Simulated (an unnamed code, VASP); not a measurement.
**Cross-check of Ga14Ge17O55 (amorphous 29Ga2O3-71GeO2 (mol %)) between VASP and the unnamed code**

One calculation is typed for both programs; each brings its own data sets. How far apart do they land? The cell is taken from a series of runs on this material, whose earlier steps may have relaxed, scaled, displaced or heated it; both programs get it as it stands.

Program: the unnamed code. Level of theory: plane waves, with VASP 6.6.1 beside it; PBE. Results are calculated unless marked as measured.

### 1. Set-up

The cell holds 86 atoms: 14 Ga, 17 Ge and 55 O. Cell: a = 10.359 Å, b = 10.359 Å, c = 10.359 Å, α = 90.0°, β = 90.0°, γ = 90.0°. As first built, before any earlier steps moved the atoms or strained the cell (in the runner's words): 86 atoms (14 Fe, 17 Ge, 55 O) placed at random at 4.41 g/cm^3, melted at 5000 K for 10 ps at fixed volume with the Morse and Coulomb pair potential with partial charges (Pedone, Malavasi, Menziani, Cormack and Segre, J. Phys. Chem. B 110, 11780 (2006)). Quenched from 5000 K to 300 K at 100 K/ps and fixed volume, held 5 ps, then minimised at fixed cell. Then Fe was replaced by Ga and the cell scaled by 1.006 (the potential has no terms for the new elements, so the cell is a start for a DFT relaxation).

### 2. VASP: single point, PBE

With cell and atoms fixed, the geometry can't cause a difference; cores, projectors, grids and the points listed under the comparison can.

Lines of VASP's logs that name or quote its potential files are left out.

Input file INCAR:

```
SYSTEM = Ga14Ge17O55
PREC = Accurate
ENCUT = 520
EDIFF = 1E-06
NELM = 120
ISMEAR = 0
SIGMA = 0.01
LREAL = Auto
ALGO = Normal
GGA = PE
NBANDS = 440
LORBIT = 11
LWAVE = .FALSE.
LCHARG = .FALSE.
ISIF = 2
LASPH = .TRUE.
GGA_COMPAT = .FALSE.
EFERMI = MIDGAP
NCORE = 2
```

Input file POSCAR:

```
Ga14Ge17O55
1.0
   10.3590800000      0.0000000000      0.0000000000
    0.0000000000     10.3590800000      0.0000000000
    0.0000000000      0.0000000000     10.3590800000
Ga Ge O
14 17 55
Direct
    0.4968200000      0.9325300000      0.1533200000
    0.5731800000      0.6667800000      0.3702200000
    0.2774800000      0.2218300000      0.3735200000
    0.6140600000      0.4418100000      0.1712600000
    0.5329400000      0.8965900000      0.4911300000
    0.6007800000      0.5496300000      0.8322700000
    0.1318000000      0.1393100000      0.0673500000
    0.2343700000      0.9878300000      0.5825400000
    0.4545100000      0.9562500000      0.8424600000
    0.2253700000      0.8950500000      0.0444700000
    0.6398900000      0.2611200000      0.8501700000
    0.3937600000      0.7008600000      0.6352700000
    0.5366800000      0.1524200000      0.3941500000
    0.9804500000      0.6808400000      0.9572700000
    0.7691800000      0.9246300000      0.0333200000
    0.8663900000      0.6841100000      0.2408000000
    0.0200000000      0.2279400000      0.5832600000
    0.0951000000      0.4990500000      0.4047800000
    0.0040800000      0.9584700000      0.8129000000
    0.7388200000      0.0625000000      0.6381000000
    0.7842400000      0.7401900000      0.6360600000
    0.4043200000      0.1945600000      0.0905400000
    0.0126700000      0.9611800000      0.3187700000
    0.3270100000      0.4959700000      0.2132400000
    0.2721300000      0.7871400000      0.3391900000
    0.2560100000      0.2248400000      0.7945900000
    0.0958700000      0.6822300000      0.6700600000
    0.4628400000      0.3920300000      0.6052400000
    0.8861600000      0.3621800000      0.0157600000
    0.7977900000      0.1851600000      0.2471800000
    0.2931500000      0.6372500000      0.9147700000
    0.6288600000      0.1008900000      0.7570500000
    0.2175700000      0.4013800000      0.3238700000
    0.5907400000      0.3881400000      0.7175500000
    0.9807300000      0.5751000000      0.3031700000
    0.7795900000      0.3250400000      0.1450400000
    0.1547000000      0.1586500000      0.4939400000
    0.2683800000      0.2416600000      0.9604000000
    0.8084400000      0.3053200000      0.8840500000
    0.6195900000      0.4911100000      0.9967400000
    0.9372100000      0.6804800000      0.6033400000
    0.5815700000      0.8508900000      0.2978100000
    0.4236200000      0.6034200000      0.8031600000
    0.3453600000      0.3358200000      0.7088500000
    0.3095800000      0.5450300000      0.0509500000
    0.1620300000      0.6034600000      0.8104400000
    0.3374500000      0.8017700000      0.9159200000
    0.1218800000      0.0121900000      0.9202000000
    0.4894400000      0.8606000000      0.6783600000
    0.6078800000      0.9004600000      0.9984300000
    0.0180700000      0.3707500000      0.4904100000
    0.0064200000      0.7895500000      0.8081700000
    0.0577900000      0.9990000000      0.6630800000
    0.3324600000      0.8542500000      0.2006100000
    0.7679000000      0.0504600000      0.1459100000
    0.2254400000      0.7966400000      0.6488900000
    0.7947600000      0.9065700000      0.6578900000
    0.6846500000      0.2496700000      0.3499400000
    0.4693100000      0.5465200000      0.5492700000
    0.1016800000      0.2474000000      0.7323800000
    0.3960200000      0.7708800000      0.4498200000
    0.8443000000      0.7743000000      0.0833700000
    0.3775400000      0.0272600000      0.0187200000
    0.1262200000      0.7398600000      0.0398300000
    0.8672700000      0.9781600000      0.9092000000
    0.4250200000      0.3466500000      0.1795000000
    0.1586500000      0.5832100000      0.5400600000
    0.3223400000      0.0763600000      0.7413400000
    0.4765900000      0.5618600000      0.2621900000
    0.3861200000      0.0317200000      0.4578500000
    0.4358700000      0.2897600000      0.4730200000
    0.9261600000      0.1066600000      0.3315800000
    0.2590500000      0.1616000000      0.2018600000
    0.5012000000      0.1065200000      0.2207100000
    0.5312600000      0.2241200000      0.9822700000
    0.9266600000      0.5201500000      0.0066800000
    0.8637800000      0.1692700000      0.6133700000
    0.2358000000      0.6322000000      0.2951400000
    0.1510700000      0.8919600000      0.3963000000
    0.0793400000      0.9792200000      0.1660400000
    0.9090400000      0.8286100000      0.3194000000
    0.6667300000      0.7330600000      0.5167400000
    0.7251300000      0.6614400000      0.7691600000
    0.0029600000      0.2578600000      0.0700400000
    0.7243600000      0.6007200000      0.2624600000
    0.6410700000      0.0433400000      0.5037200000
```

Input file KPOINTS:

```
Automatic mesh
0
Gamma
1 1 1
0 0 0
```

The projector-augmented-wave data sets are Ga_d, Ge_d and O (PBE family, release 64).

Command:

```sh
$ mpirun -np 8 vasp_gam
```

Numbers of over 12 decimals in the logs are rounded to 6 here.

What it wrote:

```text
[banner, memory and clock lines left out]
running    8 mpi-ranks, on    1 nodes
[...]
LDA part: xc-table for (Slater+PW92), standard interpolation
 POSCAR, INCAR and KPOINTS ok, starting setup
[...]
entering main loop
       N       E                     dE             d eps       ncg     rms          rms(c)
DAV:   1     0.240243900798E+05    0.24024E+05   -0.24817E+05   992   0.436E+03
DAV:   2     0.567832350105E+04   -0.18346E+05   -0.17202E+05   880   0.118E+03
DAV:   3     0.353654397130E+03   -0.53247E+04   -0.50023E+04  1080   0.412E+02
DAV:   4    -0.508463384313E+03   -0.86212E+03   -0.83222E+03  1016   0.181E+02
[...]
DAV:  19    -0.517145006903E+03   -0.64301E-06   -0.15642E-05   960   0.171E-02    0.525E-03
DAV:  20    -0.517145005800E+03    0.11033E-05   -0.53393E-06   792   0.892E-03    0.279E-03
DAV:  21    -0.517145005329E+03    0.47107E-06   -0.21107E-06   608   0.707E-03
   1 F= -.51714501E+03 E0= -.51714501E+03  d E =0.000000E+00
```

Hardware: 8 MPI ranks of Intel Xeon Platinum 8488C (Sapphire Rapids), shared host.

From OUTCAR (step 2):

```text
  FREE ENERGIE OF THE ION-ELECTRON SYSTEM (eV)
  ---------------------------------------------------
  free  energy   TOTEN  =      -517.1450053287 eV

  energy  without entropy=     -517.1450053287  energy(sigma->0) =     -517.14500533
```

The run ends at a pressure of 0.13 GPa, with forces up to 2.6 eV/Å.

### 3. The unnamed code: single point, PBE

The unnamed code runs on its default PAW (the set named soft_2) files.

The same cell, functional and mesh now go to the unnamed code, which takes its cutoff from its data sets.

Input file input.yaml:

```yaml
crystal:
  lattice:
    - [10.35908, 0.0, 0.0]
    - [0.0, 10.35908, 0.0]
    - [0.0, 0.0, 10.35908]
  atoms:
    - { symbol: Ga, position: [0.49682, 0.93253, 0.15332] }
    - { symbol: Ga, position: [0.57318, 0.66678, 0.37022] }
    - { symbol: Ga, position: [0.27748, 0.22183, 0.37352] }
    - { symbol: Ga, position: [0.61406, 0.44181, 0.17126] }
    - { symbol: Ga, position: [0.53294, 0.89659, 0.49113] }
    - { symbol: Ga, position: [0.60078, 0.54963, 0.83227] }
    - { symbol: Ga, position: [0.1318, 0.13931, 0.06735] }
    - { symbol: Ga, position: [0.23437, 0.98783, 0.58254] }
    - { symbol: Ga, position: [0.45451, 0.95625, 0.84246] }
    - { symbol: Ga, position: [0.22537, 0.89505, 0.04447] }
    - { symbol: Ga, position: [0.63989, 0.26112, 0.85017] }
    - { symbol: Ga, position: [0.39376, 0.70086, 0.63527] }
    - { symbol: Ga, position: [0.53668, 0.15242, 0.39415] }
    - { symbol: Ga, position: [0.98045, 0.68084, 0.95727] }
    - { symbol: Ge, position: [0.76918, 0.92463, 0.03332] }
    - { symbol: Ge, position: [0.86639, 0.68411, 0.2408] }
    - { symbol: Ge, position: [0.02, 0.22794, 0.58326] }
    - { symbol: Ge, position: [0.0951, 0.49905, 0.40478] }
    - { symbol: Ge, position: [0.00408, 0.95847, 0.8129] }
    - { symbol: Ge, position: [0.73882, 0.0625, 0.6381] }
    - { symbol: Ge, position: [0.78424, 0.74019, 0.63606] }
    - { symbol: Ge, position: [0.40432, 0.19456, 0.09054] }
    - { symbol: Ge, position: [0.01267, 0.96118, 0.31877] }
    - { symbol: Ge, position: [0.32701, 0.49597, 0.21324] }
    - { symbol: Ge, position: [0.27213, 0.78714, 0.33919] }
    - { symbol: Ge, position: [0.25601, 0.22484, 0.79459] }
    - { symbol: Ge, position: [0.09587, 0.68223, 0.67006] }
    - { symbol: Ge, position: [0.46284, 0.39203, 0.60524] }
    - { symbol: Ge, position: [0.88616, 0.36218, 0.01576] }
    - { symbol: Ge, position: [0.79779, 0.18516, 0.24718] }
    - { symbol: Ge, position: [0.29315, 0.63725, 0.91477] }
    - { symbol: O, position: [0.62886, 0.10089, 0.75705] }
    - { symbol: O, position: [0.21757, 0.40138, 0.32387] }
    - { symbol: O, position: [0.59074, 0.38814, 0.71755] }
    - { symbol: O, position: [0.98073, 0.5751, 0.30317] }
    - { symbol: O, position: [0.77959, 0.32504, 0.14504] }
    - { symbol: O, position: [0.1547, 0.15865, 0.49394] }
    - { symbol: O, position: [0.26838, 0.24166, 0.9604] }
    - { symbol: O, position: [0.80844, 0.30532, 0.88405] }
    - { symbol: O, position: [0.61959, 0.49111, 0.99674] }
    - { symbol: O, position: [0.93721, 0.68048, 0.60334] }
    - { symbol: O, position: [0.58157, 0.85089, 0.29781] }
    - { symbol: O, position: [0.42362, 0.60342, 0.80316] }
    - { symbol: O, position: [0.34536, 0.33582, 0.70885] }
    - { symbol: O, position: [0.30958, 0.54503, 0.05095] }
    - { symbol: O, position: [0.16203, 0.60346, 0.81044] }
    - { symbol: O, position: [0.33745, 0.80177, 0.91592] }
    - { symbol: O, position: [0.12188, 0.01219, 0.9202] }
    - { symbol: O, position: [0.48944, 0.8606, 0.67836] }
    - { symbol: O, position: [0.60788, 0.90046, 0.99843] }
    - { symbol: O, position: [0.01807, 0.37075, 0.49041] }
    - { symbol: O, position: [0.00642, 0.78955, 0.80817] }
    - { symbol: O, position: [0.05779, 0.999, 0.66308] }
    - { symbol: O, position: [0.33246, 0.85425, 0.20061] }
    - { symbol: O, position: [0.7679, 0.05046, 0.14591] }
    - { symbol: O, position: [0.22544, 0.79664, 0.64889] }
    - { symbol: O, position: [0.79476, 0.90657, 0.65789] }
    - { symbol: O, position: [0.68465, 0.24967, 0.34994] }
    - { symbol: O, position: [0.46931, 0.54652, 0.54927] }
    - { symbol: O, position: [0.10168, 0.2474, 0.73238] }
    - { symbol: O, position: [0.39602, 0.77088, 0.44982] }
    - { symbol: O, position: [0.8443, 0.7743, 0.08337] }
    - { symbol: O, position: [0.37754, 0.02726, 0.01872] }
    - { symbol: O, position: [0.12622, 0.73986, 0.03983] }
    - { symbol: O, position: [0.86727, 0.97816, 0.9092] }
    - { symbol: O, position: [0.42502, 0.34665, 0.1795] }
    - { symbol: O, position: [0.15865, 0.58321, 0.54006] }
    - { symbol: O, position: [0.32234, 0.07636, 0.74134] }
    - { symbol: O, position: [0.47659, 0.56186, 0.26219] }
    - { symbol: O, position: [0.38612, 0.03172, 0.45785] }
    - { symbol: O, position: [0.43587, 0.28976, 0.47302] }
    - { symbol: O, position: [0.92616, 0.10666, 0.33158] }
    - { symbol: O, position: [0.25905, 0.1616, 0.20186] }
    - { symbol: O, position: [0.5012, 0.10652, 0.22071] }
    - { symbol: O, position: [0.53126, 0.22412, 0.98227] }
    - { symbol: O, position: [0.92666, 0.52015, 0.00668] }
    - { symbol: O, position: [0.86378, 0.16927, 0.61337] }
    - { symbol: O, position: [0.2358, 0.6322, 0.29514] }
    - { symbol: O, position: [0.15107, 0.89196, 0.3963] }
    - { symbol: O, position: [0.07934, 0.97922, 0.16604] }
    - { symbol: O, position: [0.90904, 0.82861, 0.3194] }
    - { symbol: O, position: [0.66673, 0.73306, 0.51674] }
    - { symbol: O, position: [0.72513, 0.66144, 0.76916] }
    - { symbol: O, position: [0.00296, 0.25786, 0.07004] }
    - { symbol: O, position: [0.72436, 0.60072, 0.26246] }
    - { symbol: O, position: [0.64107, 0.04334, 0.50372] }
kpoints:
  mp_grid: { grid: [1, 1, 1] }
hamiltonian:
  xc: pbe
scf:
  occupations: { method: fixed }
output:
  forces: true
```

Command:

```sh
$ dft run input.yaml --threads 4 --pin off --max-ram 8192MiB --backend cpu --events-out ev --progress --plain --runs-dir out
```

What it wrote:

```text
Engine: dft, aarch64-unknown-linux-gnu
Pseudopotentials: kind: paw
Pseudopotential: Ga, paw, valence charge 13, recommended cutoff 420 eV (normal), Ga.paw
Pseudopotential: Ge, paw, valence charge 14, recommended cutoff 420 eV (normal), Ge.paw
Pseudopotential: O, paw, valence charge 6, recommended cutoff 420 eV (normal), O.paw
Functional definition: PBE
  parameter kappa = 0.804
  parameter beta = 0.066725
  exchange = pbe_x(kappa = kappa, mu = beta*pi^2/3)
  correlation = pbe_c(beta = beta)
Crystal: 86 atoms, lattice volume = 1111.638 Å³
Basis set: ecut = 420 eV, 21823 PW (Γ), exchange–correlation on 144×144×144 points (8 copies of the dense FFT grid, shifted against one another)
Bands: 461, of which v1, the nominal top of the filled ones, is band 375 counted from 1 (374 counted from 0)
Symmetry: 1 space group operations
Space group: P1 (ITA 1), of the structure as read, at distance tolerance 1.0e-4 Å
k-points: 1
Non-local potential: Ga, projectors of the file, l = 0: 2, l = 1: 2, l = 2: 3, l = 3: 1
Non-local potential: Ge, projectors of the file, l = 0: 2, l = 1: 2, l = 2: 3, l = 3: 1
Non-local potential: O, projectors of the file, l = 0: 2, l = 1: 2, l = 2: 1
PAW form: soft (Blöchl's): semilocal exchange-correlation on the pseudo side does not see the compensation charge
PAW one-centre angular grid: Ga, 590 points (default); XC on 64 Gauss nodes
PAW one-centre angular grid: Ge, 590 points (default); XC on 64 Gauss nodes
PAW one-centre angular grid: O, 110 points (default); XC on 64 Gauss nodes
Initial density: superposition of atomic densities (neutral atoms: chi_scale 0, normalization atom), corrected by the library's trained network
Initial wavefunctions: pseudopotential atomic-orbital guess
Functional: x = pbe(κ = 0.804, μ = 0.219515), c = pbe(β = 0.066725)
SCF iter   1: F=—  HF=-157175.811308 eV  |F-HF|=—  |Δ(HF+E_count)|=         —  Δρ=3.19e-3  dr2=1.26e-1  ethr=1.77e-3  ⟨swp⟩=5.0  Hψ=1542  notcnv=0  defer=84
preconditioner: auto → Resta (q_TF=auto, 2.555 Å⁻¹)  ε∞=3.5  [insulator: Δε(μ)=0.957 eV  Ē_g=19.326 eV  n_scr=304 (ndim 8)  ℏωp=30.5 eV  f_vac=0.157  ε∞_Penn≈3.5]
SCF iter   2: F=—  HF=-157175.796996 eV  |F-HF|=—  |Δ(HF+E_count)|=   1.43e-2  Δρ=1.76e-3  dr2=2.55e-2  ethr=1.67e-5  ⟨swp⟩=2.0  Hψ=654  notcnv=0  defer=84
SCF iter   3: F=—  HF=-157175.796780 eV  |F-HF|=—  |Δ(HF+E_count)|=   2.16e-4  Δρ=7.55e-4  dr2=7.59e-3  ethr=3.40e-6  ⟨swp⟩=2.0  Hψ=651  notcnv=0  defer=84
SCF iter   4: F=—  HF=-157175.796385 eV  |F-HF|=—  |Δ(HF+E_count)|=   3.95e-4  Δρ=2.35e-4  dr2=6.08e-4  ethr=1.01e-6  ⟨swp⟩=2.0  Hψ=623  notcnv=0  defer=84
SCF iter   5: F=—  HF=-157175.796434 eV  |F-HF|=—  |Δ(HF+E_count)|=   4.95e-5  Δρ=1.25e-4  dr2=1.69e-4  ethr=8.11e-8  ⟨swp⟩=2.0  Hψ=746  notcnv=0  defer=84
SCF iter   6: F=—  HF=-157175.796447 eV  |F-HF|=—  |Δ(HF+E_count)|=   1.26e-5  Δρ=4.18e-5  dr2=1.89e-5  ethr=2.26e-8  ⟨swp⟩=2.0  Hψ=621  notcnv=0  defer=82
SCF iter   7: F=—  HF=-157175.797979 eV  |F-HF|=—  |Δ(HF+E_count)|=   1.53e-3  Δρ=1.96e-5  dr2=4.17e-6  ethr=2.52e-9  ⟨swp⟩=2.0  Hψ=836  notcnv=0  defer=81
SCF iter   8: F=—  HF=-157175.797981 eV  |F-HF|=—  |Δ(HF+E_count)|=   2.17e-6  Δρ=7.93e-6  dr2=7.50e-7  ethr=5.56e-10  ⟨swp⟩=2.0  Hψ=649  notcnv=0  defer=81
SCF iter   9: F=—  HF=-157175.797981 eV  |F-HF|=—  |Δ(HF+E_count)|=   3.27e-7  Δρ=3.12e-6  dr2=1.21e-7  ethr=9.99e-11  ⟨swp⟩=2.0  Hψ=755  notcnv=0  defer=81
SCF iter  10: F=-157175.797982 eV  HF=-157175.797982 eV  |F-HF|=7.68e-9  |Δ(HF+E_count)|=   6.98e-8  Δρ=1.30e-6  dr2=2.32e-8  ethr=1.33e-11  ⟨swp⟩=3.0  Hψ=1208  notcnv=0
SCF 1 converged in 10 iterations: F = -157175.797982 eV  dr2 = 2.32e-8
  greatest PAW one-centre occupation: 0.999 electrons in one spin orbital (limit 2), on the Ge atom at site 21 (counted from 0), in its partial waves of l = 2
SCF converged after 10 iterations
Free energy (F): -157175.797982 eV
Harris-Foulkes:  -157175.797982 eV  (|F-HF|=7.68e-9)
Internal energy: -157175.797982 eV  (E = F + TS)
E sigma→0 (E₀):  -157175.797982 eV
Fermi energy:    5.783368 eV
--- Per-component energies (eV) ---
  E_band       = -4842.243975
  E_kinetic    = 13141.566013
  E_local      = -102899.555309  (includes V_loc(G=0)·N_el)
  E_nonlocal   = 15956.425105
  E_hartree    = 44722.083799
  E_xc         = -6232.861516
  E_vxc        = -6999.502361  (∫ρ·V_xc dr)
  E_paw        = -71146.968171  (= ΣΔE_a)
  E_vpaw       = -13485.478186  (= ΣTr[D̂ρ^β])
  E_aug_tail   = 0.139076  (compensation charges beyond the density's cutoff)
  E_ewald      = -50716.626979
  E_smearing   = -0.000000  (= −TS)
  E_closure    = -0.000000  (closes the sum)
  Σ components = -157175.797982   (vs F -157175.797982, Δ=0.00e0)
--- Forces (eV/Å), atoms counted from 1 ---
  atom   1  Ga     0.32167025    -0.00732903     0.89399237
  atom   2  Ga     0.82498573     0.96506005    -0.81706851
  atom   3  Ga    -0.78139539    -0.00070250     0.37969929
  atom   4  Ga    -0.34098672     0.63361107    -1.51489909
  atom   5  Ga    -0.20811404     0.63701411    -0.12418845
  atom   6  Ga    -0.06887961     0.12720411     0.23009095
  atom   7  Ga    -1.31088078     0.36822933    -0.28318958
  atom   8  Ga    -0.05132346     0.69648057     0.68903950
  atom   9  Ga    -0.88357029    -0.27295207    -0.50125742
  atom  10  Ga    -0.85996520    -1.47848422    -0.44475080
  atom  11  Ga    -0.04264810    -0.22823820     0.43052046
  atom  12  Ga    -0.12271521     0.04746870     0.73114805
  atom  13  Ga     0.30380437    -0.02035083     0.20242877
  atom  14  Ga     0.93275691     0.50875040     0.44123627
  atom  15  Ge     1.10099134     0.61373381     0.41321160
  atom  16  Ge     0.95068639     0.99482708     0.10183596
  atom  17  Ge     1.23967480     0.02555573     0.09262375
  atom  18  Ge    -0.22438425     0.89342809     0.86955496
  atom  19  Ge     0.12311836    -0.45484516     0.66710251
  atom  20  Ge     0.38098443    -0.50689710     0.41464694
  atom  21  Ge     0.05856501    -0.06194895     0.56906387
  atom  22  Ge     0.36801743     0.03946030    -0.47666994
  atom  23  Ge    -0.30588311    -0.45368621    -1.88921285
  atom  24  Ge    -0.57275327     0.52299640    -0.25699883
[...]
atom  79  O     -0.01576981     0.51976499     2.11742308
  atom  80  O      0.82500265     0.71159016    -1.77789418
  atom  81  O     -0.81073767    -0.01235750     1.02169363
  atom  82  O     -1.73435162     0.08771837    -1.91398073
  atom  83  O     -0.59861859    -0.88563255     1.48220154
  atom  84  O      0.82033977    -0.55961690     0.69167455
  atom  85  O     -1.90977556    -0.88324191     0.49173571
  atom  86  O     -0.77139152    -0.09041517    -1.73425279
  max |Σ_I F_I| component: 3.36e-5 eV/Å
```

Run time: 16 s. Hardware: 4 threads of Arm Neoverse V1, shared host; peak memory 1.6 GiB.

Reading the cycles: dr2 is the Hartree energy of the density residual (eV), the measure of convergence; HF is the Harris–Foulkes estimate of the energy, which meets the free energy F at convergence.

### 4. Comparison

Known differences besides the potentials themselves: fixed occupations in the unnamed code, narrow Gaussian smearing in VASP; the cutoff is 420 eV in the unnamed code and 520 eV in VASP (PREC = Accurate, projectors in real space). Total energies have different zeros and are not compared.

The two programs side by side:

```tsv
quantity	unnamed code	VASP	difference
gap on the k mesh (eV)	0.883	0.851	+0.032
```

Forces on 9 of the 86 atoms, those with the largest forces and the largest differences (eV/Å; atoms numbered as in POSCAR):

```tsv
atom	unnamed code x, y, z	VASP x, y, z
O47	0.517, 2.295, 0.581	0.529, 2.253, 0.567
O48	1.732, 0.891, 1.817	1.691, 0.883, 1.755
O54	0.521, 0.912, -2.080	0.490, 0.876, -1.999
O61	1.547, -0.961, 1.626	1.472, -0.963, 1.563
O69	2.335, -0.377, 0.146	2.277, -0.391, 0.142
O71	0.040, -1.174, -1.956	0.054, -1.118, -1.894
O76	0.503, 2.082, 0.114	0.474, 1.993, 0.123
O82	-1.734, 0.088, -1.914	-1.676, 0.096, -1.856
O86	-0.771, -0.090, -1.734	-0.707, -0.066, -1.670
```

The forces differ by 28 meV/Å r.m.s., which is 3.3 % of the r.m.s. force of 0.855 eV/Å (both taken over all components). A gap on the mesh is an upper bound, since the band edges may lie between its points.

### 5. Outcome

| Property | Result |
| --- | --- |
| r.m.s. force difference (single point, PBE) | 3.3 % of the r.m.s. force |

The r.m.s. force difference is 3.3 % of the r.m.s. force (single point, PBE), beyond the 3 % picked in this series as the mark of a large difference. What causes the difference of the single point, PBE pair stays open here. How closely two codes agree says nothing of how well the functional describes the real material.

[Lines on the potential files, build, host, timing and source positions are cut from VASP's logs without a mark.]

[Logs are printed without paths, hosts, clocks, repeated set-up lines and the standing remarks that a program may print on its own settings, such as how far it seeks lower states.]

[Hosts, paths, dates, database ids (printed as entryN), source tags and the programs' standing remarks are cut or masked in the printed files.]

[VASP runs that did not converge can be left out without a line of their own.]
